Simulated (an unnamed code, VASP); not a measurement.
## In5Cl9 (R-3c): VASP beside the unnamed code

One calculation is typed for both programs; each brings its own data sets. How far apart do they land? Of the first pair: The structure shown is the start of the unnamed-code relaxation below; VASP solves that cell, so the two are compared at the walk's first step.

Program: the unnamed code. Level of theory: plane waves, with VASP 6.6.1 beside it; PBE. Results are calculated unless marked as measured.

## 1. The structure

It takes space group R-3c (No. 167, trigonal). Conventional cell: a = 12.385 Å, b = 12.385 Å, c = 17.843 Å, α = 90.00°, β = 90.00°, γ = 120.00°. Nearest to In lie 6 Cl at 2.43 to 2.66 Å. Nearest to In lie 4 Cl at 3.36 to 3.39 Å. Nearest to Cl lie 1 In at 2.43 Å. Nearest to Cl lie 2 In at 2.66 Å. Farther neighbours and most contacts between anions are not listed.

## 2. The unnamed code: relaxation, PBE

The unnamed code runs on its default PAW (the set named soft_2) files.

The two programs are compared at the cell with which this relaxation starts, whose forces are those of its first step.

input.yaml reads:

```yaml
crystal:
  lattice:
    - [6.1925314, 3.5752597, 5.947652]
    - [-6.1925314, 3.5752597, 5.947652]
    - [0.0, -7.1505193, 5.947652]
  atoms:
    - { symbol: In, position: [0.14832649, 0.14832649, 0.14832649] }
    - { symbol: In, position: [0.35167351, 0.35167351, 0.35167351] }
    - { symbol: In, position: [0.85167351, 0.85167351, 0.85167351] }
    - { symbol: In, position: [0.64832649, 0.64832649, 0.64832649] }
    - { symbol: In, position: [0.56648934, 0.25, 0.93351066] }
    - { symbol: In, position: [0.25, 0.93351066, 0.56648934] }
    - { symbol: In, position: [0.93351066, 0.56648934, 0.25] }
    - { symbol: In, position: [0.43351066, 0.75, 0.06648934] }
    - { symbol: In, position: [0.75, 0.06648934, 0.43351066] }
    - { symbol: In, position: [0.06648934, 0.43351066, 0.75] }
    - { symbol: Cl, position: [0.41754576, 0.57861008, 0.77099549] }
    - { symbol: Cl, position: [0.57861008, 0.77099549, 0.41754576] }
    - { symbol: Cl, position: [0.77099549, 0.41754576, 0.57861008] }
    - { symbol: Cl, position: [0.72900451, 0.92138992, 0.08245424] }
    - { symbol: Cl, position: [0.92138992, 0.08245424, 0.72900451] }
    - { symbol: Cl, position: [0.08245424, 0.72900451, 0.92138992] }
    - { symbol: Cl, position: [0.58245424, 0.42138992, 0.22900451] }
    - { symbol: Cl, position: [0.42138992, 0.22900451, 0.58245424] }
    - { symbol: Cl, position: [0.22900451, 0.58245424, 0.42138992] }
    - { symbol: Cl, position: [0.27099549, 0.07861008, 0.91754576] }
    - { symbol: Cl, position: [0.25, 0.40684864, 0.09315136] }
    - { symbol: Cl, position: [0.09315136, 0.25, 0.40684864] }
    - { symbol: Cl, position: [0.40684864, 0.09315136, 0.25] }
    - { symbol: Cl, position: [0.75, 0.59315136, 0.90684864] }
    - { symbol: Cl, position: [0.90684864, 0.75, 0.59315136] }
    - { symbol: Cl, position: [0.59315136, 0.90684864, 0.75] }
    - { symbol: Cl, position: [0.91754576, 0.27099549, 0.07861008] }
    - { symbol: Cl, position: [0.07861008, 0.91754576, 0.27099549] }
basis:
  ecutwfc: 420
  xc_grid: 2
hamiltonian:
  xc: pbe
kpoints:
  mp_grid: { grid: [3, 3, 3] }
scf:
  occupations: { method: fermi_dirac, width: 0.01 }
  max_iter: 150
output:
  forces: true
  stress: true
relax:
  f_tol: 0.01
  max_steps: 60
  cell: {}
checkpoint:
  write: "../pbe.run"
  compress: false
  write_wavefunctions: false
  write_every: 100000
```

On the command line:

```bash
dft run input.yaml --threads 4 --pin off --max-ram 5652MiB --backend cpu --events-out ev --progress --plain --runs-dir out
```

Numbers of over 12 decimals in the logs are rounded to 6 here.

The log of the run:

```text
Engine: dft, x86_64-unknown-linux-gnu
Pseudopotentials: kind: paw
Pseudopotential: In, paw, valence charge 13, recommended cutoff 420 eV (normal), In.paw
Pseudopotential: Cl, paw, valence charge 7, recommended cutoff 420 eV (normal), Cl.paw
Functional definition: PBE
  parameter kappa = 0.804
  parameter beta = 0.066725
  exchange = pbe_x(kappa = kappa, mu = beta*pi^2/3)
  correlation = pbe_c(beta = beta)
Crystal: 28 atoms, lattice volume = 790.083 Å³
Basis set: ecut = 420 eV, 15457 PW (Γ), exchange–correlation on 128×128×128 points (8 copies of the dense FFT grid, shifted against one another)
Bands: 156, of which v1, the nominal top of the filled ones, is band 128 counted from 1 (127 counted from 0)
Symmetry: 12 space group operations
Space group: R-3c (ITA 167), of the structure as read, at distance tolerance 9.2e-5 Å
k-points: 6 of 27
Non-local potential: In, projectors of the file, l = 0: 2, l = 1: 2, l = 2: 2, l = 3: 2
Non-local potential: Cl, projectors of the file, l = 0: 2, l = 1: 2, l = 2: 2
PAW form: soft (Blöchl's): semilocal exchange-correlation on the pseudo side does not see the compensation charge
PAW one-centre angular grid: In, 590 points (default); XC on 64 Gauss nodes
PAW one-centre angular grid: Cl, 110 points (default); XC on 64 Gauss nodes
Initial density: superposition of atomic densities (neutral atoms: chi_scale 0, normalization atom), corrected by the library's trained network
Initial wavefunctions: pseudopotential atomic-orbital guess
Functional: x = pbe(κ = 0.804, μ = 0.219515), c = pbe(β = 0.066725)
SCF iter   1: F=—  HF=-75436.813177 eV  |F-HF|=—  |Δ(HF+E_count)|=         —  Δρ=1.18e-3  dr2=1.28e-2  ethr=1.77e-3  ⟨swp⟩=6.2  Hψ=3462  notcnv=0  defer=47
preconditioner: auto → Resta (q_TF=auto, 2.261 Å⁻¹)  ε∞=3.6  [insulator: Δε(μ)=2.922 eV  Ē_g=13.036 eV  σ=0.010 eV  W_gap=1.00  n_scr=154 (ndim 8)  ℏωp=21.1 eV  f_vac=0.029  D(μ)=0.00/eV (n_scr^D=0)  ε∞_Penn≈3.6]
SCF iter   2: F=—  HF=-75436.818008 eV  |F-HF|=—  |Δ(HF+E_count)|=   4.83e-3  Δρ=6.12e-4  dr2=2.86e-3  ethr=4.99e-6  ⟨swp⟩=3.0  Hψ=1928  notcnv=0  defer=144
SCF iter   3: F=—  HF=-75436.818571 eV  |F-HF|=—  |Δ(HF+E_count)|=   5.63e-4  Δρ=1.66e-4  dr2=3.14e-4  ethr=1.12e-6  ⟨swp⟩=2.0  Hψ=1303  notcnv=0  defer=144
SCF iter   4: F=—  HF=-75436.818677 eV  |F-HF|=—  |Δ(HF+E_count)|=   1.06e-4  Δρ=4.07e-5  dr2=2.12e-5  ethr=1.23e-7  ⟨swp⟩=2.0  Hψ=1152  notcnv=0  defer=144
SCF iter   5: F=—  HF=-75436.819487 eV  |F-HF|=—  |Δ(HF+E_count)|=   8.10e-4  Δρ=1.38e-5  dr2=2.58e-6  ethr=8.26e-9  ⟨swp⟩=2.0  Hψ=1416  notcnv=0  defer=144
SCF iter   6: F=—  HF=-75436.819488 eV  |F-HF|=—  |Δ(HF+E_count)|=   1.54e-6  Δρ=4.00e-6  dr2=1.54e-7  ethr=1.01e-9  ⟨swp⟩=2.0  Hψ=1377  notcnv=0  defer=144
SCF iter   7: F=-75436.819488 eV  HF=-75436.819488 eV  |F-HF|=1.41e-8  |Δ(HF+E_count)|=   1.47e-7  Δρ=1.23e-6  dr2=2.02e-8  ethr=3.91e-11  ⟨swp⟩=4.0  Hψ=2835  notcnv=0
SCF 1 converged in 7 iterations: F = -75436.819488 eV  dr2 = 2.02e-8
  greatest PAW one-centre occupation: 0.987 electrons in one spin orbital (limit 2), on the In atom at site 3 (counted from 0), in its partial waves of l = 2
relax step   1: F+E_penalty+E_count = -75436.81948837 eV  Δ(F+E_penalty+E_count) = +0.000e0 eV  max|allowed force component| = 1.363e-1 eV/Å  Δτ_max = 0.0000 Å  P = +1.323 GPa  Ω = 790.083 Å³  (7 SCF iters, dr2 threshold 1.00e-7 eV, accepted)
[...]
relax step  11: F+E_penalty+E_count = -75437.07420977 eV  Δ(F+E_penalty+E_count) = +1.872e-4 eV  max|allowed force component| = 1.157e-2 eV/Å  Δτ_max = 0.0039 Å  P = +0.042 GPa  Ω = 893.086 Å³  (6 SCF iters, dr2 threshold 6.45e-9 eV, rejected (line search))
[...]
relax step  12: F+E_penalty+E_count = -75437.07443937 eV  Δ(F+E_penalty+E_count) = -4.235e-5 eV  max|allowed force component| = 4.731e-3 eV/Å  Δτ_max = 0.0018 Å  P = +0.009 GPa  Ω = 893.086 Å³  (7 SCF iters, accepted)
[...]
relax step  13: F+E_penalty+E_count = -75437.07443937 eV  Δ(F+E_penalty+E_count) = +2.910e-11 eV  max|allowed force component| = 4.731e-3 eV/Å  Δτ_max = 0.0000 Å  P = +0.009 GPa  Ω = 893.086 Å³  stress off target by 1.11e-2 GPa  SCF on the basis re-selected at this cell (its energy is not comparable with the rows above)  (3 SCF iters)
basis re-selected at this cell: Δ(F+E_penalty+E_count) = +2.910e-11 eV, ΔP = -0.000 GPa vs the last step (what re-selecting the basis moved, of the pressure what is left beyond the Pulay correction that the steps carried, after the strain that the cell walked since its last selection, with what the two solves' SCF thresholds leave and, on support functions, any second-order correction that the steps lacked; it is no  [...]
SCF converged after 3 iterations
Free energy (F): -75437.074439 eV
Harris-Foulkes:  -75437.074439 eV  (|F-HF|=5.82e-11)
Internal energy: -75437.074439 eV  (E = F + TS)
E sigma→0 (E₀):  -75437.074439 eV
Fermi energy:    3.393890 eV
--- Per-component energies (eV) ---
  E_band       = -1490.249061
  E_kinetic    = 5288.116120
  E_local      = -21176.822094  (includes V_loc(G=0)·N_el)
  E_nonlocal   = 4187.536081
  E_hartree    = 8161.334433
  E_xc         = -4072.220604
  E_vxc        = -3173.090711  (∫ρ·V_xc dr)
  E_paw        = -53393.606290  (= ΣΔE_a)
  E_vpaw       = -2938.660067  (= ΣTr[D̂ρ^β])
  E_aug_tail   = 0.001893  (compensation charges beyond the density's cutoff)
  E_ewald      = -14431.413978
  E_smearing   = -0.000000  (= −TS)
  E_closure    = 0.000000  (closes the sum)
  Σ components = -75437.074439   (vs F -75437.074439, Δ=0.00e0)
--- Forces (eV/Å), atoms counted from 1 ---
  atom   1  In    -0.00000000     0.00000000     0.00225789
  atom   2  In    -0.00000000    -0.00000000    -0.00225789
  atom   3  In     0.00000000    -0.00000000    -0.00225789
  atom   4  In     0.00000000     0.00000000     0.00225789
  atom   5  In     0.00035332     0.00061197    -0.00000000
  atom   6  In     0.00035332    -0.00061197     0.00000000
  atom   7  In    -0.00070664    -0.00000000    -0.00000000
  atom   8  In    -0.00035332    -0.00061197     0.00000000
  atom   9  In    -0.00035332     0.00061197    -0.00000000
  atom  10  In     0.00070664     0.00000000    -0.00000000
  atom  11  Cl    -0.00223339    -0.00417337    -0.00191875
  atom  12  Cl    -0.00249755     0.00402086    -0.00191875
  atom  13  Cl     0.00473094     0.00015251    -0.00191875
  atom  14  Cl    -0.00249755    -0.00402086     0.00191875
  atom  15  Cl    -0.00223339     0.00417337     0.00191875
  atom  16  Cl     0.00473094    -0.00015251     0.00191875
  atom  17  Cl     0.00223339     0.00417337     0.00191875
  atom  18  Cl     0.00249755    -0.00402086     0.00191875
  atom  19  Cl    -0.00473094    -0.00015251     0.00191875
  atom  20  Cl     0.00249755     0.00402086    -0.00191875
  atom  21  Cl    -0.00175224     0.00303497    -0.00000000
  atom  22  Cl    -0.00175224    -0.00303497     0.00000000
  atom  23  Cl     0.00350448    -0.00000000     0.00000000
  atom  24  Cl     0.00175224    -0.00303497     0.00000000
  atom  25  Cl     0.00175224     0.00303497    -0.00000000
  atom  26  Cl    -0.00350448     0.00000000     0.00000000
  atom  27  Cl    -0.00473094     0.00015251    -0.00191875
  atom  28  Cl     0.00223339    -0.00417337    -0.00191875
  max |Σ_I F_I| component: 8.67e-19 eV/Å
--- Stress (GPa, compression-positive) ---
        0.011107       0.000000       0.000000
        0.000000       0.011107      -0.000000
        0.000000      -0.000000       0.005200
  P = ⅓ Tr σ = 0.0091 GPa (0.091 kbar)
--- Relaxed structure (11 steps of the walk, 10 accepted, 2 SCFs on fresh bases) ---
  F+E_penalty+E_count = -75437.07443937 eV   max|allowed force component| = 4.731e-3 eV/Å   (the final SCF, on the basis selected at the relaxed cell)
  cell:  # Å, volume = 893.0861 Å³
    - [6.376332, 3.681377, 6.341045]
    - [-6.376332, 3.681377, 6.341045]
    - [0, -7.362754, 6.341045]
  atoms:
    - { symbol: In, position: [0.151563, 0.151563, 0.151563] }
    - { symbol: In, position: [0.348437, 0.348437, 0.348437] }
    - { symbol: In, position: [0.848437, 0.848437, 0.848437] }
    - { symbol: In, position: [0.651563, 0.651563, 0.651563] }
    - { symbol: In, position: [0.544010, 0.250000, 0.955990] }
    - { symbol: In, position: [0.250000, 0.955990, 0.544010] }
    - { symbol: In, position: [0.955990, 0.544010, 0.250000] }
    - { symbol: In, position: [0.455990, 0.750000, 0.044010] }
    - { symbol: In, position: [0.750000, 0.044010, 0.455990] }
    - { symbol: In, position: [0.044010, 0.455990, 0.75] }
    - { symbol: Cl, position: [0.430153, 0.583753, 0.777514] }
    - { symbol: Cl, position: [0.583753, 0.777514, 0.430153] }
    - { symbol: Cl, position: [0.777514, 0.430153, 0.583753] }
    - { symbol: Cl, position: [0.722486, 0.916247, 0.069847] }
    - { symbol: Cl, position: [0.916247, 0.069847, 0.722486] }
    - { symbol: Cl, position: [0.069847, 0.722486, 0.916247] }
    - { symbol: Cl, position: [0.569847, 0.416247, 0.222486] }
    - { symbol: Cl, position: [0.416247, 0.222486, 0.569847] }
    - { symbol: Cl, position: [0.222486, 0.569847, 0.416247] }
    - { symbol: Cl, position: [0.277514, 0.083753, 0.930153] }
    - { symbol: Cl, position: [0.250000, 0.403333, 0.096667] }
    - { symbol: Cl, position: [0.096667, 0.250000, 0.403333] }
    - { symbol: Cl, position: [0.403333, 0.096667, 0.250000] }
    - { symbol: Cl, position: [0.75, 0.596667, 0.903333] }
    - { symbol: Cl, position: [0.903333, 0.750000, 0.596667] }
    - { symbol: Cl, position: [0.596667, 0.903333, 0.750000] }
    - { symbol: Cl, position: [0.930153, 0.277514, 0.083753] }
    - { symbol: Cl, position: [0.083753, 0.930153, 0.277514] }
```

Elapsed: 79 s, on 4 threads of Intel Xeon Platinum 8488C (Sapphire Rapids), shared host; peak memory 3.3 GiB.

In the SCF lines HF is the Harris–Foulkes energy and dr2 the Hartree energy of the density residual, in eV; the loop may stop once dr2 is under the threshold and the program's other checks hold. Hψ counts applications of the Hamiltonian.

[end of part 1 of 3]

[Lines on the potential files, build, host, timing and source positions are cut from VASP's logs without a mark.]

[Logs are printed without paths, hosts, clocks, repeated set-up lines and the standing remarks that a program may print on its own settings, such as how far it seeks lower states.]

[Hosts, paths, dates, database ids (printed as entryN), source tags and the programs' standing remarks are cut or masked in the printed files.]

[VASP runs that did not converge can be left out without a line of their own.]
